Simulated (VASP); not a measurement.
# B2O3 (Cmc2_1) in VASP: Born charges and dielectric tensor with LDA

Aim: the Born charges and dielectric tensor of B2O3 with LDA.

All numbers are computed with VASP 6.6.1; they aren't measurements. Logs are shortened: lines on timing, memory, paths and dates and some standing lists are left out, and cuts for length are marked.

### 1 The structure

Symmetry: Cmc2_1, No. 36, orthorhombic system. Conventional cell: a = 7.834 Å, b = 4.625 Å, c = 4.136 Å, α = 90.00°, β = 90.00°, γ = 90.00°. B (site symmetry 1) has 4 O at 1.38 to 1.51 Å as nearest neighbours. Around O (site symmetry m) lie 2 B at 1.38 Å. O (site symmetry 1) has 3 B at 1.50 to 1.51 Å as nearest neighbours.

The cell is a database's computed one.

### 2 Born charges and dielectric tensor, LDA

INCAR

```
SYSTEM = B2O3
ALGO = Normal
EDIFF = 1E-8
ENCUT = 600
IBRION = 8
ISIF = 2
ISMEAR = 0
LASPH = .True.
LCHARG = .False.
LEPSILON = .True.
LREAL = .False.
LWAVE = .False.
NELM = 100
NSW = 1
PREC = Accurate
SIGMA = 0.02
```

KPOINTS

```
k-points
0
Gamma
  6 6 6
  0 0 0
```

POSCAR

```
B2O3
1.0
    3.9170000000     -2.3124800000      0.0000000000
    3.9170000000      2.3124800000      0.0000000000
    0.0000000000      0.0000000000      4.1358600000
B O
4 6
Direct
    0.0060600000      0.3243100000      0.5676400000
    0.9939400000      0.6756900000      0.0676400000
    0.3243100000      0.0060600000      0.0676400000
    0.6756900000      0.9939400000      0.5676400000
    0.7554100000      0.2445900000      0.5002900000
    0.2445900000      0.7554100000      0.0002900000
    0.9204800000      0.6603300000      0.4185200000
    0.0795200000      0.3396700000      0.9185200000
    0.6603300000      0.9204800000      0.9185200000
    0.3396700000      0.0795200000      0.4185200000
```

Potentials or basis: VASP PAW LDA potentials, release 64 (B, O).

Command:

```
$ cat potpaw_LDA.64/B/POTCAR potpaw_LDA.64/O/POTCAR > POTCAR
$ mpirun -np 1 vasp_std > vasp.out
```

OUTCAR:

```text
SYSTEM = B2O3
   EDIFF = 1E-8
   ENCUT = 600
   IBRION = 8
   ISIF = 2
   ISMEAR = 0
   LASPH = .True.
   LEPSILON = .True.
   LREAL = .False.
   NELM = 100
   NSW = 1
   PREC = Accurate

 ion  position               nearest neighbor table
   1  0.006  0.324  0.568-   5 1.38   8 1.50  10 1.51   7 1.51
   2  0.994  0.676  0.068-   6 1.38   7 1.50   9 1.51   8 1.51
   3  0.324  0.006  0.068-   6 1.38  10 1.50   8 1.51   9 1.51
   4  0.676  0.994  0.568-   5 1.38   9 1.50   7 1.51  10 1.51
   5  0.755  0.245  0.500-   1 1.38   4 1.38
   6  0.245  0.755  0.000-   2 1.38   3 1.38
   7  0.920  0.660  0.419-   2 1.50   4 1.51   1 1.51
   8  0.080  0.340  0.919-   1 1.50   3 1.51   2 1.51
   9  0.660  0.920  0.919-   4 1.50   2 1.51   3 1.51
  10  0.340  0.080  0.419-   3 1.50   1 1.51   4 1.51

  LATTYP: Found a base centered orthorhombic cell.
 ALAT       =     4.6249600000
 B/A-ratio  =     1.6938524874
 C/A-ratio  =     0.8942477340

  Lattice vectors:

 A1 = (  -3.9170000000,  -2.3124800000,   0.0000000000)
 A2 = (   3.9170000000,  -2.3124800000,   0.0000000000)
 A3 = (   0.0000000000,   0.0000000000,   4.1358600000)

Analysis of symmetry for initial positions (statically):
=====================================================================
[... 1170 lines left out ...]
  1Y     2.924868  -24.628778    1.213337    0.862619   -1.695129   -2.431936    0.832661    1.430768    2.583388   -2.298417    6.364963   -0.135678   -3.940849    4.442113   -1.179775   -1.743510   -0.110900    0.256365    2.079573    4.917570    0.623543    0.949773    5.819473   -0.398016    0.764091   -1.277937   -0.673888   -0.430808    4.737857    0.142661
  1Z    -3.658096    1.212491  -27.852054    1.135677    2.429639    5.397000   -0.722506   -2.585225    6.067215   -0.411352   -0.136817   -3.034709    4.438955   -0.921594    4.461927   -0.464857    0.260734   -1.048065   -1.233314   -1.205387    4.376428    1.133730   -0.367046    6.893669   -0.736438   -0.015416    0.822630    0.518201    1.328621    3.915959
  2X     2.352503    0.865718    1.132749  -36.460846    2.927265    3.662117    9.411955    2.308108   -0.407832   -1.416221   -0.822286    0.717773   -0.475160    0.168721   -0.547621   18.066703   -4.833201   -3.044957    4.581261    1.107906   -0.962630    2.621203   -0.152043    1.051610    2.827555   -0.833349   -0.121715   -1.508955   -0.736841   -1.479494
  2Y     0.862619   -1.695129    2.431936    2.924868  -24.628778   -1.213337   -2.298417    6.364963    0.135678    0.832661    1.430768   -2.583388   -1.743510   -0.110900   -0.256365   -3.940849    4.442113    1.179775    0.949773    5.819473    0.398016    2.079573    4.917570   -0.623543   -0.430808    4.737857   -0.142661    0.764091   -1.277937    0.673888
  2Z    -1.135677   -2.429639    5.397000    3.658096   -1.212491  -27.852054    0.411352    0.136817   -3.034709    0.722506    2.585225    6.067215    0.464857   -0.260734   -1.048065   -4.438955    0.921594    4.461927   -1.133730    0.367046    6.893669    1.233314    1.205387    4.376428   -0.518201   -1.328621    3.915959    0.736438    0.015416    0.822630
  3X    -1.416221    0.822286   -0.717773    9.411955   -2.308108    0.407832  -36.460846   -2.927265   -3.662117    2.352503   -0.865718   -1.132749   -0.475160   -0.168721    0.547621   18.066703    4.833201    3.044957   -1.508955    0.736841    1.479494    2.827555    0.833349    0.121715    2.621203    0.152043   -1.051610    4.581261   -1.107906    0.962630
  3Y    -0.832661    1.430768   -2.583388    2.298417    6.364963    0.135678   -2.924868  -24.628778   -1.213337   -0.862619   -1.695129    2.431936    1.743510   -0.110900   -0.256365    3.940849    4.442113    1.179775   -0.764091   -1.277937    0.673888    0.430808    4.737857   -0.142661   -2.079573    4.917570   -0.623543   -0.949773    5.819473    0.398016
  3Z    -0.722506    2.585225    6.067215   -0.411352    0.136817   -3.034709   -3.658096   -1.212491  -27.852054    1.135677   -2.429639    5.397000   -0.464857   -0.260734   -1.048065    4.438955    0.921594    4.461927   -0.736438    0.015416    0.822630    0.518201   -1.328621    3.915959   -1.233314    1.205387    4.376428    1.133730    0.367046    6.893669
  4X     9.411955   -2.308108   -0.407832   -1.416221    0.822286    0.717773    2.352503   -0.865718    1.132749  -36.460846   -2.927265    3.662117   18.066703    4.833201   -3.044957   -0.475160   -0.168721   -0.547621    2.827555    0.833349   -0.121715   -1.508955    0.736841   -1.479494    4.581261   -1.107906   -0.962630    2.621203    0.152043    1.051610
  4Y     2.298417    6.364963   -0.135678   -0.832661    1.430768    2.583388   -0.862619   -1.695129   -2.431936   -2.924868  -24.628778    1.213337    3.940849    4.442113   -1.179775    1.743510   -0.110900    0.256365    0.430808    4.737857    0.142661   -0.764091   -1.277937   -0.673888   -0.949773    5.819473   -0.398016   -2.079573    4.917570    0.623543
  4Z     0.411352   -0.136817   -3.034709    0.722506   -2.585225    6.067215   -1.135677    2.429639    5.397000    3.658096    1.212491  -27.852054   -4.438955   -0.921594    4.461927    0.464857    0.260734   -1.048065   -0.518201    1.328621    3.915959    0.736438   -0.015416    0.822630   -1.133730   -0.367046    6.893669    1.233314   -1.205387    4.376428
  5X    18.072060   -3.941385    4.439162   -0.469331   -1.746587    0.464178   -0.469331    1.746587   -0.464178   18.072060    3.941385   -4.439162  -59.089055    0.000000    0.000000    0.557078    0.000000    0.000000    8.983899    5.761018   -1.088131    2.679361   -1.156533    3.225221    2.679361    1.156533   -3.225221    8.983899   -5.761018    1.088131
  5Y    -4.793384    4.423135   -0.938079    0.210105   -0.127821   -0.243753   -0.210105   -0.127821   -0.243753    4.793384    4.423135   -0.938079    0.000000  -13.045294    2.824096    0.000000    0.840594   -0.086566    4.506702    2.418024    0.154461   -0.436614   -0.610987   -0.341394    0.436614   -0.610987   -0.341394   -4.506702    2.418024    0.154461
  5Z     3.023169   -1.168699    4.416936   -0.571017   -0.245270   -1.005224    0.571017   -0.245270   -1.005224   -3.023169   -1.168699    4.416936    0.000000    2.805315  -10.971216    0.000000    0.069344    0.792694   -0.045223    0.634675   -0.897494    2.484403   -0.658036    2.575042   -2.484403   -0.658036    2.575042    0.045223    0.634675   -0.897494
  6X    -0.469331   -1.746587   -0.464178   18.072060   -3.941385   -4.439162   18.072060    3.941385    4.439162   -0.469331    1.746587    0.464178    0.557078    0.000000    0.000000  -59.089055    0.000000    0.000000    2.679361   -1.156533   -3.225221    8.983899    5.761018    1.088131    8.983899   -5.761018   -1.088131    2.679361    1.156533    3.225221
  6Y     0.210105   -0.127821    0.243753   -4.793384    4.423135    0.938079    4.793384    4.423135    0.938079   -0.210105   -0.127821    0.243753    0.000000    0.840594    0.086566    0.000000  -13.045294   -2.824096   -0.436614   -0.610987    0.341394    4.506702    2.418024   -0.154461   -4.506702    2.418024   -0.154461    0.436614   -0.610987    0.341394
  6Z     0.571017    0.245270   -1.005224   -3.023169    1.168699    4.416936    3.023169    1.168699    4.416936   -0.571017    0.245270   -1.005224    0.000000   -0.069344    0.792694    0.000000   -2.805315  -10.971216   -2.484403    0.658036    2.575042    0.045223   -0.634675   -0.897494   -0.045223   -0.634675   -0.897494    2.484403    0.658036    2.575042
  7X     2.612678    2.080055   -1.243624    4.571535    0.950180   -1.123898   -1.496205   -0.773336   -0.727618    2.837633    0.422709   -0.524259    8.980530    4.509892   -0.021105    2.677824   -0.435131   -2.508207  -19.994509   -8.160383    6.492475    0.177590    1.220215    0.454177   -0.542696    0.062917   -0.932920    0.175620    0.122884    0.134979
  7Y    -0.166291    4.927443   -1.197260    1.092995    5.830835    0.363172    0.749070   -1.273991    0.007747    0.846316    4.745639    1.335346    5.756339    2.402600    0.637731   -1.155649   -0.627258    0.659485   -8.160488  -29.168574   -2.710360    1.217963    1.055675    1.113890   -0.063175    1.661641   -0.842700   -0.117080   10.445990    0.632949
  7Z    -1.053026    0.650438    4.437639   -0.962312    0.423786    6.834374    1.470841    0.669701    0.752942   -0.129814    0.136911    3.985982   -1.085226    0.151522   -0.902600   -3.223691    0.337846    2.578652    6.483916   -2.713584  -31.644789   -0.461434   -1.115846    6.293477   -0.918748    0.835910    8.117151   -0.120505    0.623314   -0.452829
  8X     4.571535    0.950180    1.123898    2.612678    2.080055    1.243624    2.837633    0.422709    0.524259   -1.496205   -0.773336    0.727618    2.677824   -0.435131    2.508207    8.980530    4.509892    0.021105    0.177590    1.220215   -0.454177  -19.994509   -8.160383   -6.492475    0.175620    0.122884   -0.134979   -0.542696    0.062917    0.932920
  8Y     1.092995    5.830835   -0.363172   -0.166291    4.927443    1.197260    0.846316    4.745639   -1.335346    0.749070   -1.273991   -0.007747   -1.155649   -0.627258   -0.659485    5.756339    2.402600   -0.637731    1.217963    1.055675   -1.113890   -8.160488  -29.168574    2.710360   -0.117080   10.445990   -0.632949   -0.063175    1.661641    0.842700
  8Z     0.962312   -0.423786    6.834374    1.053026   -0.650438    4.437639    0.129814   -0.136911    3.985982   -1.470841   -0.669701    0.752942    3.223691   -0.337846    2.578652    1.085226   -0.151522   -0.902600    0.461434    1.115846    6.293477   -6.483916    2.713584  -31.644789    0.120505   -0.623314   -0.452829    0.918748   -0.835910    8.117151
  9X    -1.496205    0.773336   -0.727618    2.837633   -0.422709   -0.524259    2.612678   -2.080055   -1.243624    4.571535   -0.950180   -1.123898    2.677824    0.435131   -2.508207    8.980530   -4.509892   -0.021105   -0.542696   -0.062917   -0.932920    0.175620   -0.122884    0.134979  -19.994509    8.160383    6.492475    0.177590   -1.220215    0.454177
  9Y    -0.749070   -1.273991   -0.007747   -0.846316    4.745639   -1.335346    0.166291    4.927443    1.197260   -1.092995    5.830835   -0.363172    1.155649   -0.627258   -0.659485   -5.756339    2.402600   -0.637731    0.063175    1.661641    0.842700    0.117080   10.445990   -0.632949    8.160488  -29.168574    2.710360   -1.217963    1.055675   -1.113890
  9Z     1.470841   -0.669701    0.752942   -0.129814   -0.136911    3.985982   -1.053026   -0.650438    4.437639   -0.962312   -0.423786    6.834374   -3.223691   -0.337846    2.578652   -1.085226   -0.151522   -0.902600   -0.918748   -0.835910    8.117151   -0.120505   -0.623314   -0.452829    6.483916    2.713584  -31.644789   -0.461434    1.115846    6.293477
 10X     2.837633   -0.422709    0.524259   -1.496205    0.773336    0.727618    4.571535   -0.950180    1.123898    2.612678   -2.080055    1.243624    8.980530   -4.509892    0.021105    2.677824    0.435131    2.508207    0.175620   -0.122884   -0.134979   -0.542696   -0.062917    0.932920    0.177590   -1.220215   -0.454177  -19.994509    8.160383   -6.492475
 10Y    -0.846316    4.745639    1.335346   -0.749070   -1.273991    0.007747   -1.092995    5.830835    0.363172    0.166291    4.927443   -1.197260   -5.756339    2.402600    0.637731    1.155649   -0.627258    0.659485    0.117080   10.445990    0.632949    0.063175    1.661641   -0.842700   -1.217963    1.055675    1.113890    8.160488  -29.168574   -2.710360
 10Z     0.129814    0.136911    3.985982   -1.470841    0.669701    0.752942    0.962312    0.423786    6.834374    1.053026    0.650438    4.437639    1.085226    0.151522   -0.902600    3.223691    0.337846    2.578652    0.120505    0.623314   -0.452829    0.918748    0.835910    8.117151    0.461434   -1.115846    6.293477   -6.483916   -2.713584  -31.644789

 Eigenvectors and eigenvalues of the dynamical matrix
   1 f  =   36.788565 THz   231.149369 2PiTHz 1227.134428 cm-1   152.145210 meV
   2 f  =   36.785162 THz   231.127989 2PiTHz 1227.020924 cm-1   152.131137 meV
   3 f  =   34.962894 THz   219.678344 2PiTHz 1166.236622 cm-1   144.594848 meV
   4 f  =   32.678914 THz   205.327672 2PiTHz 1090.051239 cm-1   135.149068 meV
   5 f  =   31.105513 THz   195.441703 2PiTHz 1037.568234 cm-1   128.642008 meV
   6 f  =   29.335344 THz   184.319400 2PiTHz  978.521733 cm-1   121.321178 meV
[... 19 lines left out ...]
  26 f  =    8.912516 THz    55.998988 2PiTHz  297.289525 cm-1    36.859187 meV
  27 f  =    8.537391 THz    53.642007 2PiTHz  284.776694 cm-1    35.307794 meV
  28 f/i=    0.003861 THz     0.024257 2PiTHz    0.128775 cm-1     0.015966 meV
  29 f/i=    0.003907 THz     0.024550 2PiTHz    0.130329 cm-1     0.016159 meV
  30 f/i=    0.004882 THz     0.030677 2PiTHz    0.162861 cm-1     0.020192 meV

 MACROSCOPIC STATIC DIELECTRIC TENSOR IONIC CONTRIBUTION
 ------------------------------------------------------
           3.243194    -0.000000    -0.000000
          -0.000000     3.219601    -0.000000
           0.000000    -0.000000     3.195631
 ------------------------------------------------------

 ELASTIC MODULI CONTR FROM IONIC RELAXATION (kBar)
 Direction    XX          YY          ZZ          XY          YZ          ZX
 --------------------------------------------------------------------------------
 XX       -2886.4188   -950.2602   -412.8339      0.0000      0.0000     -0.0000
 YY        -950.2602  -1834.5365   -563.4992      0.0000     -0.0000     -0.0000
 ZZ        -412.8339   -563.4992   -962.5169     -0.0000     -0.0000     -0.0000
 XY           0.0000      0.0000      0.0000   -582.5313     -0.0000      0.0000
 YZ           0.0000     -0.0000     -0.0000     -0.0000   -159.5144      0.0000
 ZX          -0.0000     -0.0000     -0.0000      0.0000      0.0000   -246.7322
 --------------------------------------------------------------------------------

 PIEZOELECTRIC TENSOR IONIC CONTR  for field in x, y, z        (C/m^2)
          XX          YY          ZZ          XY          YZ          ZX
  --------------------------------------------------------------------------------
  x     0.00000    -0.00000    -0.00000     0.00000    -0.00000    -0.43975
  y     0.00000    -0.00000    -0.00000     0.00000     0.19843     0.00000
  z    -0.16353     0.04118     0.01213    -0.00000     0.00000     0.00000
```

Wall time 39 min (1 thread of Intel Xeon Platinum 8488C (Sapphire Rapids), shared host); peak memory 0.73 GiB.

Results:

| Property | Result |
| --- | --- |
| Band gap on the k mesh | 8.34 eV, indirect (least direct gap 8.63 eV) |
| Electronic dielectric tensor (diagonal) | 3.11, 2.96, 3.01 |
| Born charges (mean of the diagonal) | B +2.58; O -1.72 e |
| Highest phonon frequency at Γ, LO-TO splitting left out | 1227 cm⁻¹ |

Levels at points of the mesh, in eV from the valence-band top:
| k point | band 21 | band 22 | band 23 | band 24 | band 25 | band 26 | band 27 | band 28 |
| --- | --- | --- | --- | --- | --- | --- | --- | --- |
| (0.00, 0.00, 0.00) | -1.46 | -0.66 | -0.31 | -0.29 | 8.34 | 8.90 | 9.41 | 10.23 |
| (0.50, 0.00, 0.00) | -1.43 | -0.81 | -0.47 | -0.25 | 9.37 | 9.46 | 9.53 | 10.25 |
| (0.50, 0.50, 0.00) | -0.91 | -0.82 | -0.79 | -0.45 | 8.94 | 9.30 | 9.44 | 10.03 |
| (0.00, 0.00, 0.50) | -0.85 | -0.85 | -0.05 | -0.05 | 8.76 | 8.76 | 10.39 | 10.39 |
| (0.50, 0.00, 0.50) | -0.57 | -0.57 | -0.37 | -0.37 | 9.26 | 9.26 | 10.08 | 10.08 |
| (0.50, 0.50, 0.50) | -1.32 | -1.32 | -0.55 | -0.55 | 9.15 | 9.15 | 9.38 | 9.38 |

Phonon frequencies in cm⁻¹ (negative: imaginary):
```csv
q point,frequencies
"(0.000, 0.000, 0.000)",0 0 0 285 297 328 379 441 514 542 573 583 664 694 701 760 795 802 837 842 858 859 896 936 979 1038 1090 1166 1227 1227
```

Electronic dielectric tensor:
```
3.11 0.00 0.00
0.00 2.96 0.00
0.00 0.00 3.01
```

Born effective charge tensors (e):
atom 1, B
```
 2.88 -0.18  0.11
 0.14  2.40 -0.05
-0.05 -0.02  2.46
```
atom 2, B
```
 2.88 -0.18 -0.11
 0.14  2.40  0.05
 0.05  0.02  2.46
```
atom 3, B
```
 2.88  0.18  0.11
-0.14  2.40  0.05
-0.05  0.02  2.46
```
atom 4, B
```
 2.88  0.18 -0.11
-0.14  2.40 -0.05
 0.05 -0.02  2.46
```
atom 5, O
```
-2.97  0.00  0.00
 0.00 -1.11  0.04
 0.00  0.02 -1.09
```
atom 6, O
```
-2.97  0.00  0.00
 0.00 -1.11 -0.04
 0.00 -0.02 -1.09
```
atom 7, O
```
-1.40 -0.50  0.39
-0.52 -1.84 -0.10
 0.24 -0.16 -1.91
```
atom 8, O
```
-1.40 -0.50 -0.39
-0.52 -1.84  0.10
-0.24  0.16 -1.91
```
atom 9, O
```
-1.40  0.50  0.39
 0.52 -1.84  0.10
 0.24  0.16 -1.91
```
atom 10, O
```
-1.40  0.50 -0.39
 0.52 -1.84 -0.10
-0.24 -0.16 -1.91
```

A k mesh can miss the band edges. A hybrid or GW would open this gap; LDA tends to underestimate it.
